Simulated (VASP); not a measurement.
# CuPd (R-3m) in VASP: single point with r2SCAN

Aim: the single point of CuPd with r2SCAN.

Everything below comes from runs of VASP 6.6.1. Logs are shortened: lines on timing, memory, paths and dates and some standing lists are left out, and cuts for length are marked.

## Step 1: The cell of the first run

The structure is trigonal, space group R-3m (No. 166). The conventional cell has a = 2.706 Å, b = 2.706 Å, c = 12.644 Å, α = 90.00°, β = 90.00°, γ = 120.00°. Within 3.5 Å of Cu (site symmetry -3m) lie 6 Pd at 2.62 Å and 6 Cu at 2.71 Å. Pd (site symmetry -3m) has 6 Cu at 2.62 Å and 6 Pd at 2.71 Å within 3.5 Å.

## Step 2: Single point, r2SCAN

Contents of POSCAR:

```
CuPd
1.0
    1.3531576990      0.7812459634      4.2145354952
   -1.3531576990      0.7812459634      4.2145354952
    0.0000000000     -1.5624919219      4.2145354961
Cu Pd
1 1
Direct
    0.0000000000      0.0000000000      0.0000000000
    0.5000000000      0.5000000000      0.5000000000
```

Contents of INCAR.step1:

```
SYSTEM = CuPd
PREC = Accurate ; ENCUT = 520
ISMEAR = 0 ; SIGMA = 0.05
LREAL = .FALSE. ; LASPH = .TRUE.
NELM = 100 ; NBANDS = 18
GGA = PE ; ALGO = Normal
EDIFF = 1E-4 ; LWAVE = .TRUE.
LCHARG = .FALSE.
```

Contents of INCAR.step2:

```
SYSTEM = CuPd
PREC = Accurate ; ENCUT = 520
EDIFF = 1E-7 ; ISMEAR = 0
SIGMA = 0.05 ; LREAL = .FALSE.
LASPH = .TRUE. ; NELM = 100
ALGO = Normal ; ISIF = 2
LWAVE = .FALSE. ; LCHARG = .FALSE.
METAGGA = R2SCAN ; LMIXTAU = .TRUE.
NBANDS = 18 ; ISTART = 1
```

Contents of KPOINTS:

```
regular mesh
0
G
  20 20 20
  0 0 0
```

Potentials or basis: VASP PAW PBE potentials, release 64 (Cu, Pd).

Launch:

```bash
$ cat potpaw_PBE.64/Cu/POTCAR potpaw_PBE.64/Pd/POTCAR > POTCAR
$ cp INCAR.step1 INCAR
$ mpirun -np 1 vasp_std > vasp.out
$ cp INCAR.step2 INCAR
$ mpirun -np 1 vasp_std > vasp.out
```

OUTCAR:

```text
SYSTEM = CuPd
   PREC = Accurate
   ENCUT = 520
   EDIFF = 1E-7
   ISMEAR = 0
   LREAL = .FALSE.
   LASPH = .TRUE.
   NELM = 100
   ISIF = 2
   METAGGA = R2SCAN
   ISTART = 1

 ion  position               nearest neighbor table
   1  0.000  0.000  0.000-   2 2.62   2 2.62   2 2.62   2 2.62   2 2.62   2 2.62
   2  0.500  0.500  0.500-   1 2.62   1 2.62   1 2.62   1 2.62   1 2.62   1 2.62

  LATTYP: Found a trigonal (rhomboedric) cell.
 ALAT       =     4.4948515497
 COS(alpha) =     0.8187424458

  Lattice vectors:

 A1 = (   1.3531576990,   0.7812459634,   4.2145354952)
 A2 = (  -1.3531576990,   0.7812459634,   4.2145354952)
 A3 = (   0.0000000000,  -1.5624919219,   4.2145354961)

Analysis of symmetry for initial positions (statically):
=====================================================================
 Subroutine PRICEL returns:
 Original cell was already a primitive cell.

 Routine SETGRP: Setting up the symmetry group for a
 trigonal (rhombohedral) supercell.

 Subroutine GETGRP returns: Found 12 space group operations
 (whereof 12 operations were pure point group operations)
 out of a pool of 12 trial point group operations.

The static configuration has the point symmetry D_3d.

Analysis of symmetry for dynamics (positions and initial velocities):
=====================================================================
 Subroutine PRICEL returns:
 Original cell was already a primitive cell.

 Routine SETGRP: Setting up the symmetry group for a
 trigonal (rhombohedral) supercell.

 Subroutine GETGRP returns: Found 12 space group operations
 (whereof 12 operations were pure point group operations)
 out of a pool of 12 trial point group operations.

The dynamic configuration has the point symmetry D_3d.

 Subroutine INISYM returns: Found 12 space group operations
 (whereof 12 operations are pure point group operations),
 and found     1 'primitive' translations

----------------------------------------------------------------------------------------

                                     Primitive cell

  volume of cell :      26.7324

  direct lattice vectors                    reciprocal lattice vectors
     1.353157699  0.781245963  4.214535495     0.369506082  0.213334436  0.079091357
    -1.353157699  0.781245963  4.214535495    -0.369506082  0.213334436  0.079091357
     0.000000000 -1.562491922  4.214535496     0.000000000 -0.426668872  0.079091358

  length of vectors
     4.494851550  4.494851550  4.494851550     0.433937518  0.433937518  0.433937518

  position of ions in fractional coordinates (direct lattice)
     0.000000000  0.000000000  0.000000000
     0.500000000  0.500000000  0.500000000

  ion indices of the primitive-cell ions
   primitive index   ion index
                 1           1
                 2           2

----------------------------------------------------------------------------------------

 KPOINTS: regular mesh

Automatic generation of k-mesh.
 Grid dimensions read from file:
 generate k-points for:   20   20   20

 Generating k-lattice:

  Cartesian coordinates                     Fractional coordinates (reciprocal lattice)
     0.018475304  0.010666722  0.003954568     0.050000000  0.000000000  0.000000000
    -0.018475304  0.010666722  0.003954568     0.000000000  0.050000000  0.000000000
     0.000000000 -0.021333444  0.003954568     0.000000000  0.000000000  0.050000000

  Length of vectors
     0.021696876  0.021696876  0.021696876

  Shift w.r.t. Gamma in fractional coordinates (k-lattice)
     0.000000000  0.000000000  0.000000000

 Subroutine IBZKPT returns following result:
 ===========================================

 Found    781 irreducible k-points:

 Following reciprocal coordinates:
            Coordinates               Weight
  0.000000  0.000000  0.000000      1.000000
  0.050000  0.000000  0.000000      6.000000
  0.100000  0.000000  0.000000      6.000000
  0.150000  0.000000 -0.000000      6.000000
  0.200000  0.000000  0.000000      6.000000
  0.250000  0.000000 -0.000000      6.000000
[... 16 lines left out ...]
 -0.400000  0.050000  0.000000     12.000000
 -0.350000  0.050000  0.000000     12.000000
 [... further k-points ...]
   k-points           NKPTS =    781   k-points in BZ     NKDIM =    781   number of bands    NBANDS=     18
   number of dos      NEDOS =    301   number of ions     NIONS =      2
   total plane-waves  NPLWV =  46656
   dimension x,y,z NGX =    36 NGY =   36 NGZ =   36
   dimension x,y,z NGXF=    72 NGYF=   72 NGZF=   72
   ions per type =               1   1
   NGX,Y,Z   is equivalent  to a cutoff of  13.31, 13.31, 13.31 a.u.
   NGXF,Y,Z  is equivalent  to a cutoff of  26.63, 26.63, 26.63 a.u.
 SYSTEM =  CuPd
   PREC   = accura    normal or accurate (medium, high low for compatibility)
   ISTART =      1    job   : 0-new  1-cont  2-samecut
   ICHARG =      0    charge: 1-file 2-atom 10-const
   ISPIN  =      1    spin polarized calculation?
   LNONCOLLINEAR =      F non collinear calculations
   LSORBIT =      F    spin-orbit coupling
   LASPH  =      T    aspherical Exc in radial PAW
   ENCUT  =  520.0 eV  38.22 Ry    6.18 a.u.   8.36  8.36  8.36*2*pi/ulx,y,z
   NELM   =    100;   NELMIN=  2; NELMDL=  0     # of ELM steps
   EDIFF  = 0.1E-06   stopping-criterion for ELM
   LREAL  =      F    real-space projection
   EDIFFG = 0.1E-05   stopping-criterion for IOM
   NSW    =      0    number of steps for IOM
   IBRION =     -1    ionic relax: 0-MD 1-quasi-New 2-CG
   NFREE  =      0    steps in history (QN), initial steepest desc. (CG)
   ISIF   =      2    stress and relaxation
   ISYM   =      2    0-nonsym 1-usesym 2-fastsym
   POTIM  = 0.5000    time-step for ionic-motion
   TEBEG  =    0.0;   TEEND  =   0.0 temperature during run
   PSTRESS=    0.0 pullay stress
   NELECT =      21.0000    total number of electrons
   NUPDOWN=      -1.0000    fix difference up-down
   EMIN   =  10.00;   EMAX   =-10.00  energy-range for DOS
   EFERMI =   0.00;   METHOD = LEGACY
   ISMEAR =     0;   SIGMA  =   0.05  broadening in eV -4-tet -1-fermi 0-gaus
   EFERMI_NEDOS =   21; number of points for ismear=-14 and -15
   IALGO  =     38    algorithm
   IMIX   =      4    mixing-type and parameters
     AMIX     =   0.40;   BMIX     =  1.00
     AMIX_MAG =   1.60;   BMIX_MAG =  1.00
  volume/ion in A,a.u.               =      13.37        90.20
  Fermi-wavevector in a.u.,A,eV,Ry     =   1.510552  2.854528 31.045310  2.281766
  Thomas-Fermi vector in A             =   2.620726
   LORBIT       =      0    0 simple, 1 ext, 2 COOP (PROOUT), +10 PAW based schemes
   METAGGA = R2SCAN    functional components
   LHFCALC =     F    Hartree Fock is set to
   AEXX    =    0.0000 exact exchange contribution
   IVDW    =     0    specifies the selected vdW correction
   LEPSILON=     F    determine dielectric tensor
   LRPA    =     F    only Hartree local field effects (RPA)
 non-spin polarized calculation
 Gauss-broadening in eV      SIGMA  =   0.05
  energy-cutoff  :      520.00
  volume of cell :       26.73
 maximum number of plane-waves:       731
 NGX is ok and might be reduce to    36
   NGX = 17   NGY = 17   NGZ = 17

 number of electron      21.0000005 magnetization

 Free energy of the ion-electron system (eV)
  ---------------------------------------------------
  ext. energy  EPLUGINS =         0.00000000
  ---------------------------------------------------
  free energy    TOTEN  =       -33.96286332 eV

  energy without entropy =      -33.96162787  energy(sigma->0) =      -33.96224560

 E-fermi :   8.4974     XC(G=0): -13.8749

 val. band max:        8.4964571972   @ k =  -0.3500   0.1000   0.1000
 cond. band min:       8.4999367602   @ k =  -0.2500  -0.3500   0.0500
 fundamental gap:      0.0034795629
 Fermi energy:         8.4974055523

 k-point     1 :       0.0000    0.0000    0.0000
  band No.  band energies     occupation
      1       0.2734      2.00000
      2       3.2006      2.00000
      3       5.3384      2.00000
      4       5.3384      2.00000
      5       5.7982      2.00000
      6       5.7982      2.00000
[... 10 lines left out ...]
     17      29.0973      0.00000
     18      30.8750      0.00000

 k-point     2 :       0.0500    0.0000    0.0000
  band No.  band energies     occupation
      1       0.3559      2.00000
      2       3.2604      2.00000
      3       5.3014      2.00000
      4       5.3863      2.00000
      5       5.7662      2.00000
      6       5.8169      2.00000
[... 10 lines left out ...]
     17      28.9699      0.00000
     18      30.8732      0.00000

 k-point     3 :       0.1000    0.0000    0.0000
  band No.  band energies     occupation
      1       0.5997      2.00000
      2       3.4319      2.00000
      3       5.1986      2.00000
      4       5.5219      2.00000
      5       5.6675      2.00000
      6       5.8737      2.00000
[... 10 lines left out ...]
     17      28.7271      0.00000
     18      30.8355      0.00000

 k-point     4 :       0.1500    0.0000   -0.0000
  band No.  band energies     occupation
      1       0.9926      2.00000
      2       3.6854      2.00000
      3       5.0601      2.00000
      4       5.4940      2.00000
      5       5.7148      2.00000
      6       5.9760      2.00000
[... 10 lines left out ...]
     17      28.3314      0.00000
     18      30.1284      0.00000

 k-point     5 :       0.2000    0.0000    0.0000
  band No.  band energies     occupation
      1       1.5115      2.00000
      2       3.9424      2.00000
      3       4.9597      2.00000
      4       5.2470      2.00000
      5       5.8981      2.00000
      6       6.1476      2.00000
[... 10 lines left out ...]
     17      27.8048      0.00000
     18      29.6788      0.00000

 k-point     6 :       0.2500    0.0000   -0.0000
  band No.  band energies     occupation
      1       2.1159      2.00000
      2       4.0526      2.00000
      3       4.9182      2.00000
      4       5.0759      2.00000
      5       5.9238      2.00000
      6       6.0337      2.00000
[... 10 lines left out ...]
     17      27.2972      0.00000
     18      29.4669      0.00000

 k-point     7 :       0.3000    0.0000   -0.0000
  band No.  band energies     occupation
      1       2.7283      2.00000
      2       4.0055      2.00000
      3       4.6715      2.00000
      4       5.2843      2.00000
      5       5.7588      2.00000
      6       6.0480      2.00000
[... 10 lines left out ...]
     17      26.8312      0.00000
     18      28.3629      0.00000

 k-point     8 :       0.3500    0.0000   -0.0000
  band No.  band energies     occupation
      1       3.1812      2.00000
      2       3.9890      2.00000
      3       4.5083      2.00000
      4       5.4367      2.00000
      5       5.6791      2.00000
      6       5.9841      2.00000
[... 10 lines left out ...]
     17      26.4090      0.00000
     18      27.3672      0.00000
[... 229 lines left out ...]
     17      26.0848      0.00000
     18      27.0553      0.00000

 k-point    20 :       0.4500    0.0500   -0.0000
  band No.  band energies     occupation
      1       3.3811      2.00000
      2       3.9886      2.00000
      3       4.8039      2.00000
      4       5.3798      2.00000
      5       5.5849      2.00000
      6       5.9275      2.00000
[... 10 lines left out ...]
     17      25.4840      0.00000
     18      25.9495      0.00000

 k-point    21 :       0.5000    0.0500   -0.0000
  band No.  band energies     occupation
      1       3.3443      2.00000
      2       3.9771      2.00000
      3       4.9087      2.00000
      4       5.3775      2.00000
      5       5.5939      2.00000
      6       5.9663      2.00000
[... 10 lines left out ...]
     17      24.7886      0.00000
     18      25.3806      0.00000

 k-point    22 :      -0.4500    0.0500    0.0000
  band No.  band energies     occupation
      1       3.3355      2.00000
      2       3.9952      2.00000
      3       4.8389      2.00000
      4       5.4124      2.00000
      5       5.6049      2.00000
      6       5.9775      2.00000
[... 10 lines left out ...]
     17      25.2156      0.00000
     18      25.4202      0.00000

 k-point    23 :      -0.4000    0.0500    0.0000
  band No.  band energies     occupation
      1       3.3538      2.00000
      2       4.0529      2.00000
      3       4.6207      2.00000
      4       5.4459      2.00000
      5       5.6320      2.00000
      6       5.9504      2.00000
[... 10 lines left out ...]
     17      25.6727      0.00000
     18      26.4566      0.00000

 k-point    24 :      -0.3500    0.0500    0.0000
  band No.  band energies     occupation
      1       3.3195      2.00000
      2       4.0837      2.00000
      3       4.4031      2.00000
      4       5.4559      2.00000
      5       5.6919      2.00000
      6       5.8925      2.00000
[... 10 lines left out ...]
     17      26.2027      0.00000
     18      27.4275      0.00000

 [... further k-points ...]

------------------------ aborting loop because EDIFF is reached ----------------------------------------

  FORCE on cell =-STRESS in cart. coord.  units (eV):
  Direction    XX          YY          ZZ          XY          YZ          ZX
  --------------------------------------------------------------------------------------
  -------------------------------------------------------------------------------------
  Total        0.0826027      0.0826027      0.1832535     -0.0000000      0.0000000      0.0000000
  in kB        4.9507102      4.9507102     10.9831178     -0.0000000      0.0000000      0.0000000
  external PRESSURE =       6.9615128 kB  Pullay stress =       0.0000000 kB

 VOLUME and BASIS-vectors are now :
 -----------------------------------------------------------------------------
  energy-cutoff  :      520.00
  volume of cell :       26.73
      direct lattice vectors                 reciprocal lattice vectors
     1.353157699  0.781245963  4.214535495     0.369506082  0.213334436  0.079091357
    -1.353157699  0.781245963  4.214535495    -0.369506082  0.213334436  0.079091357
     0.000000000 -1.562491922  4.214535496     0.000000000 -0.426668872  0.079091358

 POSITION                                       TOTAL-FORCE (eV/Angst)
 -----------------------------------------------------------------------------------
      0.00000      0.00000      0.00000        -0.000000     -0.000000      0.000000
      0.00000      0.00000      6.32180         0.000000      0.000000     -0.000000
 -----------------------------------------------------------------------------------
    total drift:                                0.000000     -0.000000      0.000000

  FREE ENERGIE OF THE ION-ELECTRON SYSTEM (eV)
  ---------------------------------------------------
  free  energy   TOTEN  =       -33.9628633179 eV

  energy  without entropy=      -33.9616278735  energy(sigma->0) =      -33.96224560
```

It took 25 min on 1 thread of Intel Xeon 6975P-C (Granite Rapids), shared host; peak memory 0.55 GiB.

Results:

* Free energy: -33.9629 eV
* Pressure: 0.7 GPa
* Band gap on the k mesh: zero (an odd number of electrons rules out a gap without spin polarisation)

Levels at points of the mesh, in eV from the Fermi level:
```csv
k point,band 7,band 8,band 9,band 10,band 11,band 12,band 13,band 14
"(0.00, 0.00, 0.00)",-2.47,-1.66,-1.66,-0.53,-0.53,0.78,6.84,18.10
"(0.50, 0.00, 0.00)",-2.02,-1.82,-1.34,0.07,1.67,3.35,7.74,10.00
"(0.50, 0.50, 0.00)",-1.02,-0.58,-0.31,0.06,0.11,2.89,5.73,9.85
"(0.50, 0.50, 0.50)",-2.36,-2.36,-1.81,-1.81,-1.18,-1.18,14.11,16.76
```

Caveat: the PAW data sets were made with another functional, which shifts forces and pressure a little.
